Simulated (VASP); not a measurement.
# CdSnTe2 (R-3m) in VASP: further runs, part 2 of 2

VASP 6.6.1.

## Step 3: Single point, PBEsol (strained)

Input file INCAR:

```
PREC     = Accurate       # precision mode
ENCUT    = 520            # plane-wave cutoff, eV
EDIFF    = 1E-7           # SCF threshold, eV
ISMEAR   = 0              # smearing method
SIGMA    = 0.1            # smearing width, eV
LREAL    = F              # projectors in reciprocal space
LASPH    = T              # aspherical terms in the spheres
NELM     = 80             # most SCF steps
ALGO     = Normal         # electronic algorithm
ISIF     = 2              # what is computed and relaxed
LWAVE    = F              # write WAVECAR
LCHARG   = F              # write CHGCAR
GGA      = PS             # functional
NBANDS   = 27             # bands
```

Input file KPOINTS:

```
regular mesh
0
Gamma
  12 12 12
```

Input file POSCAR:

```
CdSnTe2
1.0
    2.3029690511      1.3296198016      6.6612594170
   -2.3029690511      1.3296198016      6.6612594170
    0.0000000000     -2.6592396033      6.6612594170
Cd Sn Te
1 1 2
Direct
    0.0000000000      0.0000000000      0.0000000000
    0.5000000000      0.5000000000      0.5000000000
    0.7389656158      0.7389656158      0.7389656158
    0.2610343842      0.2610343842      0.2610343842
```

Potentials or basis: VASP PAW PBE potentials, release 64 (Cd, Sn_d, Te).

The run is started by

```bash
$ cat potpaw_PBE.64/Cd/POTCAR potpaw_PBE.64/Sn_d/POTCAR potpaw_PBE.64/Te/POTCAR > POTCAR
$ mpirun -np 1 vasp_std > vasp.out
```

OUTCAR:

```text
PREC = Accurate
   ENCUT = 520
   EDIFF = 1E-7
   ISMEAR = 0
   LREAL = F
   LASPH = T
   NELM = 80
   ISIF = 2
   GGA = PS

 ion  position               nearest neighbor table
   1  0.000  0.000  0.000-   3 3.03   3 3.03   4 3.03   4 3.03   3 3.03   4 3.03
   2  0.500  0.500  0.500-   4 3.26   4 3.26   3 3.26   3 3.26   4 3.26   3 3.26
   3  0.739  0.739  0.739-   1 3.03   1 3.03   1 3.03   2 3.26   2 3.26   2 3.26
   4  0.261  0.261  0.261-   1 3.03   1 3.03   1 3.03   2 3.26   2 3.26   2 3.26

  LATTYP: Found a trigonal (rhomboedric) cell.
 ALAT       =     7.1724425608
 COS(alpha) =     0.7938078909

  Lattice vectors:

 A1 = (   2.3029690511,   1.3296198016,   6.6612594170)
 A2 = (  -2.3029690511,   1.3296198016,   6.6612594170)
 A3 = (   0.0000000000,  -2.6592396033,   6.6612594170)

Analysis of symmetry for initial positions (statically):
=====================================================================
 Subroutine PRICEL returns:
 Original cell was already a primitive cell.

 Routine SETGRP: Setting up the symmetry group for a
 trigonal (rhombohedral) supercell.

[... 170 lines left out ...]

 E-fermi :   5.1534     XC(G=0):  -9.6617

 val. band max:        5.1455718076   @ k =   0.4167   0.3333   0.3333
 cond. band min:       5.1765263177   @ k =  -0.2500   0.5000   0.2500
 fundamental gap:      0.0309545102
 Fermi energy:         5.1534147491

 k-point     1 :       0.0000    0.0000    0.0000
  band No.  band energies     occupation
      1     -16.4079      2.00000
      2     -16.4079      2.00000
      3     -16.4044      2.00000
      4     -16.4026      2.00000
      5     -16.4026      2.00000
      6      -6.9804      2.00000
[... 709 lines left out ...]
     26      11.7524      0.00000
     27      12.3171      0.00000

 [... further k-points ...]

------------------------ aborting loop because EDIFF is reached ----------------------------------------

  FORCE on cell =-STRESS in cart. coord.  units (eV):
  Direction    XX          YY          ZZ          XY          YZ          ZX
  --------------------------------------------------------------------------------------
  -------------------------------------------------------------------------------------
  Total       -2.4710875     -2.4710875     -0.5904514      0.0000000      0.0000000      0.0000000
  in kB      -32.3500935    -32.3500935     -7.7298591      0.0000000      0.0000000      0.0000000
  external PRESSURE =     -24.1433487 kB  Pullay stress =       0.0000000 kB

 VOLUME and BASIS-vectors are now :
 -----------------------------------------------------------------------------
  energy-cutoff  :      520.00
  volume of cell :      122.38
      direct lattice vectors                 reciprocal lattice vectors
     2.302969051  1.329619802  6.661259417     0.217111037  0.125349116  0.050040587
    -2.302969051  1.329619802  6.661259417    -0.217111037  0.125349116  0.050040587
     0.000000000 -2.659239603  6.661259417     0.000000000 -0.250698232  0.050040587

 POSITION                                       TOTAL-FORCE (eV/Angst)
 -----------------------------------------------------------------------------------
      0.00000      0.00000      0.00000        -0.000000      0.000000     -0.000000
      0.00000     -0.00000      9.99189         0.000000      0.000000     -0.000000
      0.00000     -0.00000     14.76733        -0.000000     -0.000000      0.668872
      0.00000     -0.00000      5.21645        -0.000000      0.000000     -0.668872
 -----------------------------------------------------------------------------------
    total drift:                               -0.000000     -0.000000      0.000000

  FREE ENERGIE OF THE ION-ELECTRON SYSTEM (eV)
  ---------------------------------------------------
  free  energy   TOTEN  =       -13.3715667109 eV

  energy  without entropy=      -13.3674399936  energy(sigma->0) =      -13.36950335
```

OSZICAR:

```text
N       E                     dE             d eps       ncg     rms          rms(c)
DAV:   1     0.299234264221E+03    0.29923E+03   -0.17554E+04 10334   0.149E+03
DAV:   2     0.172176401273E+02   -0.28202E+03   -0.27290E+03 10438   0.393E+02
DAV:   3    -0.126829579801E+02   -0.29901E+02   -0.29364E+02 12609   0.117E+02
DAV:   4    -0.137231084898E+02   -0.10402E+01   -0.10377E+01 11700   0.213E+01
DAV:   5    -0.137539737712E+02   -0.30865E-01   -0.30863E-01 14445   0.405E+00    0.719E+00
DAV:   6    -0.133904115743E+02    0.36356E+00   -0.81718E-01 11273   0.845E+00    0.556E+00
DAV:   7    -0.133734882689E+02    0.16923E-01   -0.23415E-01 12016   0.250E+00    0.196E+00
DAV:   8    -0.133717186008E+02    0.17697E-02   -0.27651E-02 11185   0.143E+00    0.441E-01
DAV:   9    -0.133716640015E+02    0.54599E-04   -0.35246E-03 11699   0.531E-01    0.785E-02
DAV:  10    -0.133715590775E+02    0.10492E-03   -0.48959E-04 10982   0.214E-01    0.393E-02
DAV:  11    -0.133715685557E+02   -0.94782E-05   -0.91122E-05 11416   0.593E-02    0.294E-02
DAV:  12    -0.133715675764E+02    0.97926E-06   -0.70643E-06 11376   0.208E-02    0.205E-02
DAV:  13    -0.133715671018E+02    0.47459E-06   -0.12055E-06 11356   0.994E-03    0.547E-03
DAV:  14    -0.133715667538E+02    0.34802E-06   -0.35222E-07 10350   0.571E-03    0.797E-04
DAV:  15    -0.133715667109E+02    0.42955E-07   -0.38560E-08  5871   0.106E-03
   1 F= -.13371567E+02 E0= -.13369503E+02  d E =-.412672E-02
```

stdout:

```text
POSCAR found type information on POSCAR CdSnTe
 POSCAR found :  3 types and       4 ions
 scaLAPACK will be used
 -----------------------------------------------------------------------------
|                                                                             |
|                                                                             |
|     You enforced a specific xc type in the INCAR file but a different       |
|     I HOPE YOU KNOW WHAT YOU ARE DOING!                                     |
|                                                                             |
 -----------------------------------------------------------------------------

 LDA part: xc-table for (Slater+PW92), standard interpolation
 POSCAR, INCAR and KPOINTS ok, starting setup
 FFT: planning ... GRIDC
 FFT: planning ... GRID_SOFT
 FFT: planning ... GRID
 WAVECAR not read
 entering main loop
```

Run time: 11 min. Hardware: 1 thread of Intel Xeon 6975P-C (Granite Rapids), shared host; peak memory 0.88 GiB.

Results:

| Property | Result |
| --- | --- |
| Free energy | -13.3716 eV |
| Pressure | -2.4 GPa |
| Largest force | 0.669 eV/Å |
| Band gap on the k mesh | zero (bands 19 and 20 overlap by 0.76 eV) |

Forces on the atoms (eV/Å):
```
Cd   0.000  0.000  0.000
Sn   0.000  0.000  0.000
Te   0.000  0.000  0.669
Te   0.000  0.000 -0.669
```

Caveat: the cell differs from its parent crystal (strained); semilocal functionals underestimate gaps, and a narrow one can read as zero; the PAW data sets were made with another functional, which shifts forces and pressure a little; spin-orbit coupling is left out, which moves the levels of the heavy elements.

The gap in the log of VASP goes by the Fermi energy; the results here count the filled bands.